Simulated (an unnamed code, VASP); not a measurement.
# RbSrCO3F: VASP beside the unnamed code, part 2 of 2

One calculation is typed for both programs; each brings its own data sets and cutoff. How far apart do they land?  The structure shown is frame 350 of VASP's trajectory.

VASP 6.6.1 and the unnamed code.

So far: Starting point; VASP: dynamics, LDA.

### Step 3. The unnamed code: single point, LDA

Level of this step: the unnamed code beside VASP: Kohn-Sham DFT, plane waves, LDA (unnamed code).

The unnamed code runs on its default PAW (the set named soft_2) files.

The same cell, functional (in two slightly different forms), mesh and smearing now go to the unnamed code, which takes its cutoff from its data sets.

input.yaml

```yaml
crystal:
  lattice:
    - [-7.796885, 4.501533, 4.699501]
    - [7.796885, -4.501533, 4.699501]
    - [2.598962, 4.501533, -4.699501]
  atoms:
    - { symbol: Sr, position: [0.5865685375, 0.4239001467, 0.515198016] }
    - { symbol: Sr, position: [0.070327225, 0.9122877009, 0.4873714948] }
    - { symbol: Sr, position: [0.0904575057, 0.4245508804, 0.0138864585] }
    - { symbol: Sr, position: [0.578102012, 0.9172510188, 0.0147832851] }
    - { symbol: Rb, position: [0.9915714444, 0.9902292261, 0.9694055248] }
    - { symbol: Rb, position: [0.5148952284, 0.5022472687, 0.002062811] }
    - { symbol: Rb, position: [0.5171440287, 0.0095848214, 0.5259775901] }
    - { symbol: Rb, position: [0.9824620297, 0.4892796104, 0.4776743976] }
    - { symbol: F, position: [0.3371389432, 0.1681061158, 0.4986728187] }
    - { symbol: F, position: [0.7964140486, 0.6464402829, 0.4342683135] }
    - { symbol: F, position: [0.8273759856, 0.161309555, 0.9663647878] }
    - { symbol: F, position: [0.3966104537, 0.6850264216, 0.082773379] }
    - { symbol: O, position: [0.3510195204, 0.4462062083, 0.2869943233] }
    - { symbol: O, position: [0.8716755563, 0.9753035054, 0.2832887891] }
    - { symbol: O, position: [0.8600555911, 0.4483377445, 0.7824611142] }
    - { symbol: O, position: [0.3041336412, 0.9041861279, 0.8031944164] }
    - { symbol: O, position: [0.3292537792, 0.6340323914, 0.5039235702] }
    - { symbol: O, position: [0.8520200157, 0.1686338458, 0.4936668474] }
    - { symbol: O, position: [0.8539396228, 0.6596171759, 0.9923957223] }
    - { symbol: O, position: [0.3304288066, 0.1449717241, 0.9927788651] }
    - { symbol: O, position: [0.5672309796, 0.6479799189, 0.7153116538] }
    - { symbol: O, position: [0.0437555926, 0.1522357238, 0.7104355095] }
    - { symbol: O, position: [0.0789017372, 0.666993578, 0.199668386] }
    - { symbol: O, position: [0.5457237109, 0.1440130332, 0.2216438551] }
    - { symbol: C, position: [0.4167650152, 0.5797267478, 0.5043209985] }
    - { symbol: C, position: [0.9216169373, 0.0960825981, 0.4914332361] }
    - { symbol: C, position: [0.9233036828, 0.5866789907, 0.9851301412] }
    - { symbol: C, position: [0.3967570899, 0.0689867491, 0.0155764701] }
hamiltonian:
  xc: lda
  pseudopotentials: { kind: paw }
kpoints:
  mp_grid: { grid: [1, 1, 1] }
scf:
  occupations: { method: fermi_dirac, width: 0.0603 }
  n_extra_bands: 11
output:
  forces: true
  stress: true
  eigenvalues: true
  write_density: true
  write_potential: true
  elf: true
  volumetric_format: npy
```

Launch:

```
> dft run input.yaml --threads 8 --pin off --max-ram 18432MiB --backend cpu --events-out ev --progress --plain --runs-dir out
```

Numbers of over 12 decimals in the logs are rounded to 6 here.

The program printed:

```text
scf.n_extra_bands = 11 over 96 filled bands (N_el = 192.0): the run solves 107 bands
Engine: dft, aarch64-unknown-linux-gnu
Pseudopotentials: kind: paw
Pseudopotential: Sr, paw, valence charge 10, recommended cutoff 420 eV (normal), Sr.paw
Pseudopotential: Rb, paw, valence charge 9, recommended cutoff 420 eV (normal), Rb.paw
Pseudopotential: F, paw, valence charge 7, recommended cutoff 420 eV (normal), F.paw
Pseudopotential: O, paw, valence charge 6, recommended cutoff 420 eV (normal), O.paw
Pseudopotential: C, paw, valence charge 4, recommended cutoff 420 eV (normal), C.paw
Functional definition: SPW92
  exchange = slater_x
  correlation = pw_c
Crystal: 28 atoms, lattice volume = 439.847 Å³
Basis set: ecut = 420 eV, 8613 PW (Γ)
Bands: 107, of which v1, the nominal top of the filled ones, is band 96 counted from 1 (95 counted from 0)
Symmetry: 1 space group operations
Space group: P1 (ITA 1), of the structure as read, at distance tolerance 7.6e-5 Å
k-points: 1
Non-local potential: Sr, projectors of the file, l = 0: 3, l = 1: 2, l = 2: 2
Non-local potential: Rb, projectors of the file, l = 0: 3, l = 1: 2, l = 2: 2
Non-local potential: F, projectors of the file, l = 0: 2, l = 1: 2, l = 2: 1
Non-local potential: O, projectors of the file, l = 0: 2, l = 1: 2, l = 2: 1
Non-local potential: C, projectors of the file, l = 0: 2, l = 1: 2, l = 2: 1
PAW form: soft (Blöchl's): semilocal exchange-correlation on the pseudo side does not see the compensation charge
PAW frozen core: Sr, regenerated for the run's functional, and the local potential with it (the file was generated under x = pbe(κ = 0.804, μ = 0.219515), c = pbe(β = 0.066725))
PAW frozen core: Rb, regenerated for the run's functional, and the local potential with it (the file was generated under x = pbe(κ = 0.804, μ = 0.219515), c = pbe(β = 0.066725))
PAW frozen core: F, regenerated for the run's functional, and the local potential with it (the file was generated under x = pbe(κ = 0.804, μ = 0.219515), c = pbe(β = 0.066725))
PAW frozen core: O, regenerated for the run's functional, and the local potential with it (the file was generated under x = pbe(κ = 0.804, μ = 0.219515), c = pbe(β = 0.066725))
PAW frozen core: C, regenerated for the run's functional, and the local potential with it (the file was generated under x = pbe(κ = 0.804, μ = 0.219515), c = pbe(β = 0.066725))
PAW one-centre angular grid: Sr, 110 points (default); XC on 64 Gauss nodes
PAW one-centre angular grid: Rb, 110 points (default); XC on 64 Gauss nodes
PAW one-centre angular grid: F, 110 points (default); XC on 64 Gauss nodes
PAW one-centre angular grid: O, 110 points (default); XC on 64 Gauss nodes
PAW one-centre angular grid: C, 110 points (default); XC on 64 Gauss nodes
Initial density: superposition of atomic densities (neutral atoms: chi_scale 0, normalization atom), corrected by the library's trained network
Initial wavefunctions: pseudopotential atomic-orbital guess
Functional: x = slater, c = lda
SCF iter   1: F=—  HF=-37297.624676 eV  |F-HF|=—  |Δ(HF+E_count)|=         —  Δρ=1.28e-2  dr2=5.66e-1  ethr=1.77e-3  ⟨swp⟩=12.0  Hψ=636  notcnv=0  defer=2
preconditioner: auto → Resta (q_TF=auto, 2.376 Å⁻¹)  ε∞=3.5  [insulator: Δε(μ)=3.776 eV  Ē_g=15.087 eV  σ=0.060 eV  W_gap=1.00  n_scr=102 (ndim 8)  ℏωp=24.0 eV  f_vac=0.105  D(μ)=0.00/eV (n_scr^D=0)  ε∞_Penn≈3.5]
SCF iter   2: F=—  HF=-37297.482486 eV  |F-HF|=—  |Δ(HF+E_count)|=   1.42e-1  Δρ=4.30e-3  dr2=4.72e-2  ethr=2.95e-4  ⟨swp⟩=3.0  Hψ=223  notcnv=0  defer=5
SCF iter   3: F=—  HF=-37297.471736 eV  |F-HF|=—  |Δ(HF+E_count)|=   1.07e-2  Δρ=1.83e-3  dr2=1.20e-2  ethr=2.46e-5  ⟨swp⟩=2.0  Hψ=173  notcnv=0  defer=5
SCF iter   4: F=—  HF=-37297.470241 eV  |F-HF|=—  |Δ(HF+E_count)|=   1.50e-3  Δρ=9.14e-4  dr2=3.26e-3  ethr=6.24e-6  ⟨swp⟩=2.0  Hψ=149  notcnv=0  defer=5
SCF iter   5: F=—  HF=-37297.469630 eV  |F-HF|=—  |Δ(HF+E_count)|=   6.11e-4  Δρ=2.44e-4  dr2=2.72e-4  ethr=1.70e-6  ⟨swp⟩=2.0  Hψ=150  notcnv=0  defer=5
SCF iter   6: F=—  HF=-37297.469615 eV  |F-HF|=—  |Δ(HF+E_count)|=   1.45e-5  Δρ=5.11e-5  dr2=1.56e-5  ethr=1.42e-7  ⟨swp⟩=2.0  Hψ=157  notcnv=0  defer=5
SCF iter   7: F=—  HF=-37297.470438 eV  |F-HF|=—  |Δ(HF+E_count)|=   8.22e-4  Δρ=2.23e-5  dr2=2.35e-6  ethr=8.11e-9  ⟨swp⟩=2.0  Hψ=199  notcnv=0  defer=5
SCF iter   8: F=—  HF=-37297.470438 eV  |F-HF|=—  |Δ(HF+E_count)|=   2.66e-7  Δρ=1.10e-5  dr2=5.02e-7  ethr=1.23e-9  ⟨swp⟩=2.0  Hψ=187  notcnv=0  defer=5
SCF iter   9: F=—  HF=-37297.470438 eV  |F-HF|=—  |Δ(HF+E_count)|=   1.12e-7  Δρ=5.29e-6  dr2=1.18e-7  ethr=2.61e-10  ⟨swp⟩=2.0  Hψ=190  notcnv=0  defer=5
SCF iter  10: F=-37297.470438 eV  HF=-37297.470438 eV  |F-HF|=1.64e-9  |Δ(HF+E_count)|=   1.43e-8  Δρ=1.75e-6  dr2=1.33e-8  ethr=5.21e-11  ⟨swp⟩=17.0  Hψ=936  notcnv=0
SCF 1 converged in 10 iterations: F = -37297.470438 eV  dr2 = 1.33e-8
  greatest PAW one-centre occupation: 0.987 electrons in one spin orbital (limit 2), on the Sr atom at site 2 (counted from 0), in its partial waves of l = 0
SCF converged after 10 iterations
Free energy (F): -37297.470438 eV
Harris-Foulkes:  -37297.470438 eV  (|F-HF|=1.64e-9)
Internal energy: -37297.470438 eV  (E = F + TS)
E sigma→0 (E₀):  -37297.470438 eV
Fermi energy:    6.384431 eV
--- Per-component energies (eV) ---
  E_band       = -1100.583023
  E_kinetic    = 5056.008147
  E_local      = -13345.617575  (includes V_loc(G=0)·N_el)
  E_nonlocal   = 2553.671797
  E_hartree    = 4336.611397
  E_xc         = -2579.968513
  E_vxc        = -2958.820610  (∫ρ·V_xc dr)
  E_paw        = -23370.676280  (= ΣΔE_a)
  E_vpaw       = -1079.080462  (= ΣTr[D̂ρ^β])
  E_aug_tail   = 0.038391  (compensation charges beyond the density's cutoff)
  E_ewald      = -9951.666774
  E_core_change = 4.128973  (= ΣΔE_core)
  E_smearing   = -0.000000  (= −TS)
  E_closure    = -0.000000  (closes the sum)
  Σ components = -37297.470438   (vs F -37297.470438, Δ=0.00e0)
--- Forces (eV/Å), atoms counted from 1 ---
  atom   1  Sr    -0.48111051    -0.63724797     0.33255323
  atom   2  Sr    -0.03504594     0.40880738     0.55905869
  atom   3  Sr    -0.46894506     0.03354665     0.65948268
  atom   4  Sr    -0.41599375    -0.33088805     0.23507836
  atom   5  Rb     0.35345965     0.06525589    -0.02309593
  atom   6  Rb     0.19412825    -0.39365526    -0.35328225
  atom   7  Rb    -0.05395596    -0.22592496    -0.06916919
  atom   8  Rb     0.00272075    -0.10298697     0.05792397
  atom   9  F     -0.01369434     0.06949396    -0.35491201
  atom  10  F     -0.06706363     0.48088363    -0.31501505
  atom  11  F      0.18283784     0.09937264    -0.99045023
  atom  12  F      0.15498957    -0.20004383     0.11945581
  atom  13  O      0.17951418     0.31460310    -0.08932064
  atom  14  O     -0.67076785     0.03819582    -0.12286354
  atom  15  O     -0.77895267    -1.62167880    -0.32315120
  atom  16  O     -0.18841064     0.05972400     0.15229442
  atom  17  O      0.17999752     1.02691094     0.16618758
  atom  18  O      0.26402165    -0.42851818     0.07586149
  atom  19  O     -0.15752513    -0.11312818    -0.25382042
  atom  20  O     -0.11683760     1.32820693     0.02658562
  atom  21  O      1.36805450    -1.78526073    -0.01882409
  atom  22  O     -0.95515782    -0.47605175     0.22628041
  atom  23  O      0.98913575    -0.38574357    -0.49410114
  atom  24  O      0.82842874     0.65284695     0.20274832
  atom  25  C     -1.04949973     0.55661263    -0.21661401
  atom  26  C      0.98483320     1.29911074    -0.16834295
  atom  27  C      0.61315127     2.59385060     0.94739345
  atom  28  C     -0.84231064    -2.32626414     0.03207217
  max |Σ_I F_I| component: 2.95e-5 eV/Å
--- Stress (GPa, compression-positive) ---
        0.279160       1.253132       0.198828
        1.253132      -0.784295       0.195217
        0.198828       0.195217      -0.843512
  P = ⅓ Tr σ = -0.4495 GPa (-4.495 kbar)
--- Band table (eV) ---
  k-point 0: bands = [... 92 lower, 3.7159, 3.8998, 3.9405, 4.3902, 8.3786, 9.9475, 10.0418, 10.1020, ... 7 higher]
```

Run time: 1.5 s. Hardware: 8 threads of Arm Neoverse V2, shared host; peak memory 0.49 GiB.

Reading the cycles: dr2 is the Hartree energy of the density residual (eV), the measure of convergence; HF is the Harris–Foulkes estimate of the energy, which meets the free energy F at convergence.

The run ends at a pressure of -0.45 GPa, with forces up to 2.8 eV/Å.

### Step 4. Differences

Known differences besides the PAW data sets themselves: the two LDA forms differ slightly; the data sets hold 192 valence electrons in the unnamed code (default PAW (the set named soft_2) files) and 184 in VASP; the cutoff is 420 eV in the unnamed code and 340 eV in VASP (PREC = Normal, projectors in real space); the unnamed code makes its cores anew for this functional, VASP keeps those of its LDA data sets. Total energies have different zeros and are not compared.

Forces on 10 of the 28 atoms, picked by the larger force of the two programs (eV/Å; atoms numbered as in POSCAR):

| atom | unnamed code x, y, z | VASP x, y, z |
| --- | --- | --- |
| O14 | -0.671, 0.038, -0.123 | -1.154, -0.210, -0.046 |
| O15 | -0.779, -1.622, -0.323 | -1.296, -1.899, -0.336 |
| O20 | -0.117, 1.328, 0.027 | 0.301, 1.064, 0.111 |
| O21 | 1.368, -1.785, -0.019 | 1.387, -1.377, 0.000 |
| O23 | 0.989, -0.386, -0.494 | 0.999, 0.103, -0.452 |
| O24 | 0.828, 0.653, 0.203 | 0.825, 1.200, 0.243 |
| C25 | -1.049, 0.557, -0.217 | -1.006, 0.644, -0.214 |
| C26 | 0.985, 1.299, -0.168 | 0.994, 1.342, -0.167 |
| C27 | 0.613, 2.594, 0.947 | 0.697, 2.643, 0.923 |
| C28 | -0.842, -2.326, 0.032 | -0.808, -2.375, 0.030 |

The forces differ by 198 meV/Å r.m.s., which is 27.7 % of the r.m.s. force of 0.71 eV/Å (both taken over all components).

### Step 5. Looking for the cause

The difference is large enough to ask for its cause, so further runs change the set-up of one program at a time, as the table lists.

| run | r.m.s. force difference (% of the r.m.s. force) |
| --- | --- |
| as above | 28 |
| cores kept as stored, as VASP does, whose cores stay as stored | 26 |
| unnamed code's larger PAW set (cutoff 1300 eV) | 25 |
| norm-conserving potentials (cutoff 1143 eV) | 25 |

Wall times of the further runs, in the table's order: the unnamed code 1.5 s, the unnamed code 8.3 s and the unnamed code 3.4 s, on 8 threads of Arm Neoverse V2, shared host.

### Step 6. Outcome

```
r.m.s. force difference (single point, LDA) : 28 % of the r.m.s. force
```

**Reading.** The r.m.s. force difference is 28 % of the r.m.s. force (single point, LDA), beyond the 3 % picked in this series as the mark of a large difference. For single point, LDA: no further run halves the r.m.s. force difference; only the unnamed code's side was varied, and the unnamed code's runs with other potentials lie closer to each other than to VASP, which for this quantity points to VASP's side; this was not tested here. Differences of this kind measure data sets and numerical settings, not the functional's error against experiment.

[Lines on the potential files, build, host, timing and source positions are cut from VASP's logs without a mark.]

[Logs are printed without paths, hosts, clocks, repeated set-up lines and the standing remarks that a program may print on its own settings, such as how far it seeks lower states.]

[Hosts, paths, dates, database ids (printed as entryN), source tags and the programs' standing remarks are cut or masked in the printed files.]
